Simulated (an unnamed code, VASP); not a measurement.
# NaTaO3: VASP beside the unnamed code, part 2 of 2

Aim: how closely do two programs agree when they are given the same cell, functional and k mesh? The cell is taken from a series of runs on this material, whose earlier steps may have relaxed, scaled, displaced or heated it; both programs get it as it stands.

VASP 6.6.1 and the unnamed code.

So far: The structure; VASP: single point, PBEsol.

## 3. The unnamed code: single point, PBEsol

Level of this step: the unnamed code beside VASP: Kohn-Sham DFT, plane waves, PBEsol (unnamed code).

Unnamed-code runs on PAW files that the input asks for by source.

The same cell, functional, mesh and smearing now go to the unnamed code, which takes its cutoff from its data sets.

input.yaml

```yaml
crystal:
  lattice:
    - [5.5212, 0.0, 0.0]
    - [0.0, 7.789, 0.0]
    - [0.0, 0.0, 5.4768]
  atoms:
    - { symbol: Na, position: [0.518, 0.25, 0.0023] }
    - { symbol: Na, position: [0.482, 0.75, 0.9977] }
    - { symbol: Na, position: [0.982, 0.75, 0.5023] }
    - { symbol: Na, position: [0.018, 0.25, 0.4977] }
    - { symbol: Ta, position: [0.0, 0.0, 0.0] }
    - { symbol: Ta, position: [0.0, 0.5, 0.0] }
    - { symbol: Ta, position: [0.5, 0.0, 0.5] }
    - { symbol: Ta, position: [0.5, 0.5, 0.5] }
    - { symbol: O, position: [0.9899, 0.25, 0.9384] }
    - { symbol: O, position: [0.0101, 0.75, 0.0616] }
    - { symbol: O, position: [0.5101, 0.75, 0.4384] }
    - { symbol: O, position: [0.4899, 0.25, 0.5616] }
    - { symbol: O, position: [0.2845, 0.031, 0.2143] }
    - { symbol: O, position: [0.7155, 0.531, 0.7857] }
    - { symbol: O, position: [0.2155, 0.969, 0.7143] }
    - { symbol: O, position: [0.7845, 0.469, 0.2857] }
    - { symbol: O, position: [0.7155, 0.969, 0.7857] }
    - { symbol: O, position: [0.2845, 0.469, 0.2143] }
    - { symbol: O, position: [0.7845, 0.031, 0.2857] }
    - { symbol: O, position: [0.2155, 0.531, 0.7143] }
kpoints:
  mp_grid: { grid: [4, 4, 4] }
scf:
  occupations: { method: fermi_dirac, width: 0.02 }
  n_extra_bands: 14
hamiltonian:
  xc: pbesol
  pseudopotentials: { kind: paw, source: dft }
output:
  forces: true
  core_levels:
    shells: { Na: ["1s"], Ta: ["4f"], O: ["1s"] }
    counted_from: conduction_bottom
    add_spin: false
```

Launch:

```sh
$ dft run input.yaml --threads 4 --pin off --max-ram 14336MiB --backend cpu --events-out ev --progress --plain --runs-dir out
```

Numbers of over 12 decimals in the logs are rounded to 6 here.

Output:

```text
scf.n_extra_bands = 14 over 108 filled bands (N_el = 216.0): the run solves 122 bands
Engine: dft, aarch64-unknown-linux-gnu
Pseudopotentials: kind: paw
Pseudopotential: Na, paw, valence charge 9, recommended cutoff 700 eV (normal), Na.paw
Pseudopotential: Ta, paw, valence charge 27, recommended cutoff 520 eV (normal), Ta.paw
Pseudopotential: O, paw, valence charge 6, recommended cutoff 930 eV (normal), O.paw
Functional definition: PBEsol
  exchange = pbesol_x
  correlation = pbesol_c
Crystal: 20 atoms, lattice volume = 235.528 Å³
Basis set: ecut = 930 eV, 15219 PW (Γ), exchange–correlation on 128×180×128 points (8 copies of the dense FFT grid, shifted against one another)
Bands: 122, of which v1, the nominal top of the filled ones, is band 108 counted from 1 (107 counted from 0)
Symmetry: 8 space group operations
Space group: Pnma (ITA 62), of the structure as read, at distance tolerance 6.2e-5 Å
k-points: 27 of 64
Non-local potential: Na, projectors of the file, l = 0: 2, l = 1: 2, l = 2: 2, l = 3: 1
Non-local potential: Ta, projectors of the file, l = 0: 3, l = 1: 3, l = 2: 2, l = 3: 3
Non-local potential: O, projectors of the file, l = 0: 2, l = 1: 2, l = 2: 1
PAW form: soft (Blöchl's): semilocal exchange-correlation on the pseudo side does not see the compensation charge
PAW frozen core: Na, regenerated for the run's functional, and the local potential with it (the file was generated under x = pbe(κ = 0.804, μ = 0.219515), c = pbe(β = 0.066725))
PAW frozen core: Ta, regenerated for the run's functional, and the local potential with it (the file was generated under x = pbe(κ = 0.804, μ = 0.219515), c = pbe(β = 0.066725))
PAW frozen core: O, regenerated for the run's functional, and the local potential with it (the file was generated under x = pbe(κ = 0.804, μ = 0.219515), c = pbe(β = 0.066725))
PAW one-centre angular grid: Na, 194 points (default); XC on 64 Gauss nodes
PAW one-centre angular grid: Ta, 590 points (default); XC on 96 Gauss nodes
PAW one-centre angular grid: O, 110 points (default); XC on 64 Gauss nodes
Initial density: superposition of atomic densities (chi_scale 0.1, normalization cell, long waves kept (reshape's long-wave potential 0.00 eV rms))
Initial wavefunctions: pseudopotential atomic-orbital guess
Functional: x = pbesol(κ = 0.804, μ = 0.123457), c = pbesol(β = 0.046)
SCF iter   1: F=—  HF=-79283.903954 eV  |F-HF|=—  |Δ(HF+E_count)|=         —  Δρ=9.89e-2  dr2=1.63e1  ethr=3.10e-3  ⟨swp⟩=5.0  Hψ=11199  notcnv=0  defer=12
preconditioner: auto → Resta (q_TF=auto, 2.689 Å⁻¹)  ε∞=4.0  [insulator: Δε(μ)=1.491 eV  Ē_g=18.448 eV  σ=0.020 eV  W_gap=1.00  n_scr=90 (ndim 8)  ℏωp=32.1 eV  f_vac=0.000  D(μ)=0.00/eV (n_scr^D=0)  ε∞_Penn≈4.0]
SCF iter   2: F=—  HF=-79279.158842 eV  |F-HF|=—  |Δ(HF+E_count)|=    4.75e0  Δρ=3.95e-2  dr2=2.68e0  ethr=3.10e-3  ⟨swp⟩=3.0  Hψ=7120  notcnv=0  defer=220
SCF iter   3: F=—  HF=-79278.373572 eV  |F-HF|=—  |Δ(HF+E_count)|=   7.85e-1  Δρ=2.19e-2  dr2=6.88e-1  ethr=1.24e-3  ⟨swp⟩=2.0  Hψ=5280  notcnv=0  defer=220
SCF iter   4: F=—  HF=-79278.260182 eV  |F-HF|=—  |Δ(HF+E_count)|=   1.13e-1  Δρ=4.90e-3  dr2=3.92e-2  ethr=3.18e-4  ⟨swp⟩=3.0  Hψ=6306  notcnv=0  defer=220
SCF iter   5: F=—  HF=-79278.283965 eV  |F-HF|=—  |Δ(HF+E_count)|=   2.38e-2  Δρ=1.59e-3  dr2=3.17e-3  ethr=1.81e-5  ⟨swp⟩=2.0  Hψ=6794  notcnv=0  defer=220
SCF iter   6: F=—  HF=-79278.285978 eV  |F-HF|=—  |Δ(HF+E_count)|=   2.01e-3  Δρ=2.41e-4  dr2=1.33e-4  ethr=1.47e-6  ⟨swp⟩=2.0  Hψ=5438  notcnv=0  defer=220
SCF iter   7: F=—  HF=-79278.286205 eV  |F-HF|=—  |Δ(HF+E_count)|=   2.28e-4  Δρ=3.49e-4  dr2=2.06e-4  ethr=6.15e-8  ⟨swp⟩=3.0  Hψ=6892  notcnv=0  defer=220
SCF iter   8: F=—  HF=-79278.286132 eV  |F-HF|=—  |Δ(HF+E_count)|=   7.36e-5  Δρ=4.51e-5  dr2=3.96e-6  ethr=6.15e-8  ⟨swp⟩=2.0  Hψ=5124  notcnv=0  defer=220
SCF iter   9: F=—  HF=-79278.285794 eV  |F-HF|=—  |Δ(HF+E_count)|=   3.38e-4  Δρ=4.03e-5  dr2=2.66e-6  ethr=1.84e-9  ⟨swp⟩=2.0  Hψ=6026  notcnv=0  defer=220
SCF iter  10: F=—  HF=-79278.285793 eV  |F-HF|=—  |Δ(HF+E_count)|=   5.56e-7  Δρ=8.35e-6  dr2=1.58e-7  ethr=1.23e-9  ⟨swp⟩=2.3  Hψ=5712  notcnv=0  defer=220
SCF iter  11: F=-79278.285793 eV  HF=-79278.285793 eV  |F-HF|=5.20e-9  |Δ(HF+E_count)|=   5.65e-8  Δρ=2.70e-6  dr2=1.43e-8  ethr=4.63e-11  ⟨swp⟩=11.2  Hψ=14928  notcnv=0
SCF 1 converged in 11 iterations: F = -79278.285793 eV  dr2 = 1.43e-8
  greatest PAW one-centre occupation: 0.997 electrons in one spin orbital (limit 2), on the Ta atom at site 4 (counted from 0), in its partial waves of l = 3
── core hole 1/4: 1s of Na 0 ──
── 1s of Na 0: 1067.317 eV over the cell without the hole, in 17 iterations ──
── core hole 2/4: 4f of Ta 4 ──
── 4f of Ta 4: 25.766 eV over the cell without the hole, in 15 iterations ──
── core hole 3/4: 1s of O 8 ──
── 1s of O 8: 527.703 eV over the cell without the hole, in 17 iterations ──
── core hole 4/4: 1s of O 12 ──
── 1s of O 12: 527.768 eV over the cell without the hole, in 18 iterations ──
SCF converged after 11 iterations
Free energy (F): -79278.285793 eV
Harris-Foulkes:  -79278.285793 eV  (|F-HF|=5.20e-9)
Internal energy: -79278.285793 eV  (E = F + TS)
E sigma→0 (E₀):  -79278.285793 eV
Fermi energy:    10.235786 eV
--- Per-component energies (eV) ---
  E_band       = -1938.819701
  E_kinetic    = 5916.032064
  E_local      = -54514.813757  (includes V_loc(G=0)·N_el)
  E_nonlocal   = 11638.510815
  E_hartree    = 18744.271048
  E_xc         = -3743.297458
  E_vxc        = -2936.259557  (∫ρ·V_xc dr)
  E_paw        = -31876.002965  (= ΣΔE_a)
  E_vpaw       = 469.171144  (= ΣTr[D̂ρ^β])
  E_aug_tail   = 0.000227  (compensation charges beyond the density's cutoff)
  E_ewald      = -25448.917092
  E_core_change = 5.931324  (= ΣΔE_core)
  E_smearing   = -0.000000  (= −TS)
  E_closure    = -0.000000  (closes the sum)
  Σ components = -79278.285793   (vs F -79278.285793, Δ=0.00e0)
--- Forces (eV/Å), atoms counted from 1 ---
  atom   1  Na     0.01167147     0.00000000     0.00036075
  atom   2  Na    -0.01167147    -0.00000000    -0.00036075
  atom   3  Na    -0.01167147     0.00000000     0.00036075
  atom   4  Na     0.01167147    -0.00000000    -0.00036075
  atom   5  Ta    -0.00000000     0.00000000    -0.00000000
  atom   6  Ta     0.00000000     0.00000000    -0.00000000
  atom   7  Ta    -0.00000000     0.00000000     0.00000000
  atom   8  Ta     0.00000000     0.00000000     0.00000000
  atom   9  O     -0.03352574     0.00000000    -0.02541053
  atom  10  O      0.03352574    -0.00000000     0.02541053
  atom  11  O      0.03352574    -0.00000000    -0.02541053
  atom  12  O     -0.03352574    -0.00000000     0.02541053
  atom  13  O      0.06042452     0.04201834     0.01843127
  atom  14  O     -0.06042452     0.04201834    -0.01843127
  atom  15  O     -0.06042452    -0.04201834     0.01843127
  atom  16  O      0.06042452    -0.04201834    -0.01843127
  atom  17  O     -0.06042452    -0.04201834    -0.01843127
  atom  18  O      0.06042452    -0.04201834     0.01843127
  atom  19  O      0.06042452     0.04201834    -0.01843127
  atom  20  O     -0.06042452     0.04201834     0.01843127
  max |Σ_I F_I| component: 2.78e-17 eV/Å
--- Band table (eV; the first three rows and the last of 27) ---
  k-point 0: bands = [... 104 lower, 8.7143, 8.7693, 8.8369, 8.9054, 11.5629, 11.5650, 11.6519, 11.7279, ... 10 higher]
  k-point 1: bands = [... 104 lower, 8.6858, 8.7232, 8.7580, 8.8630, 12.0270, 12.0691, 12.3856, 12.4531, ... 10 higher]
  k-point 2: bands = [... 104 lower, 8.4345, 8.4345, 8.5899, 8.5899, 13.0072, 13.0072, 13.0323, 13.0323, ... 10 higher]
  k-point 26: bands = [... 104 lower, 8.4878, 8.4878, 8.4878, 8.4878, 13.0115, 13.0115, 13.0115, 13.0115, ... 10 higher]
--- Core levels from the conduction bottom, as differences alone (as output.core_levels.counted_from types it; a hole's nearest image at 5.5 Å) ---
  the holes have no spin, as output.core_levels.add_spin types it
  atom         alike  shell      binding/eV   shift/eV difference/eV images/eV   SCF
  Na 0             4     1s               –     +0.000      1067.317         –    17
  Ta 4             4     4f               –     +0.000        25.766         –    15
  O 8              4     1s               –     +0.000       527.703         –    17
  O 12             8     1s               –     +0.066       527.768         –    18
  the dataset of Na with a 1s hole: scattering error 0.013 eV; free atom: scalar-relativistic, large components
  the dataset of Ta with a 4f hole: scattering error 0.004 eV; free atom: Dirac core, large and small components
  the two lines of Ta's 4f: 4f5/2 +1.080 eV and 4f7/2 -0.810 eV off its levels, 3 : 4 in strength
  the dataset of O with a 1s hole: scattering error 0.000 eV (0.000 eV in the local channel); free atom: scalar-relativistic, large components
```

The job ended after 13 min (4 threads of Arm Neoverse V1, shared host; peak memory 3.6 GiB).

## 4. Comparison

Known differences besides the potentials themselves: the data sets hold 216 valence electrons in the unnamed code (on PAW files that the input asks for by source) and 144 in VASP; the cutoff is 930 eV in the unnamed code and 520 eV in VASP; the unnamed code makes its cores anew for this functional, VASP keeps those of its PBE data sets. Total energies have different zeros and are not compared.

Both answers:

```
              quantity  unnamed  VASP  difference
gap on the k mesh (eV)   2.657  2.602      +0.055
```

Forces on 8 of the 20 atoms, those with the largest forces and the largest differences (eV/Å; atoms numbered as in POSCAR):

```
atom         unnamed x, y, z            VASP x, y, z
 O13     0.060, 0.042, 0.018     0.072, 0.055, 0.010
 O14   -0.060, 0.042, -0.018   -0.072, 0.055, -0.010
 O15   -0.060, -0.042, 0.018   -0.072, -0.055, 0.010
 O16   0.060, -0.042, -0.018   0.072, -0.055, -0.010
 O17  -0.060, -0.042, -0.018  -0.072, -0.055, -0.010
 O18    0.060, -0.042, 0.018    0.072, -0.055, 0.010
 O19    0.060, 0.042, -0.018    0.072, 0.055, -0.010
 O20    -0.060, 0.042, 0.018    -0.072, 0.055, 0.010
```

The forces differ by 8.6 meV/Å r.m.s., which is 23.5 % of the r.m.s. force of 0.036 eV/Å (both taken over all components). A gap on the mesh is an upper bound, since the band edges may lie between its points; neither run holds spin-orbit coupling, which can move the band edges of a compound of Ta.

## 5. Summary of results

```
r.m.s. force difference (single point, PBEsol)         : 8.6 meV/Å
difference in gap on the k mesh (single point, PBEsol) : 0.055 eV
```

**Reading.** The r.m.s. force difference is 8.6 meV/Å (single point, PBEsol), within the 12 meV/Å picked in this series as the mark of a large difference. The data sets hold unlike numbers of valence electrons (216 in the unnamed code and 144 in VASP), so part of the differences may come from the potentials. Such differences can come from data sets, numerical settings and the points named under the comparisons, not from the functional's error against experiment.

[Lines on the potential files, build, host, timing and source positions are cut from VASP's logs without a mark.]

[Logs are printed without paths, hosts, clocks, repeated set-up lines and the standing remarks that a program may print on its own settings, such as how far it seeks lower states.]

[Hosts, paths, dates, database ids (printed as entryN), source tags and the programs' standing remarks are cut or masked in the printed files.]

[VASP runs that did not converge can be left out without a line of their own.]
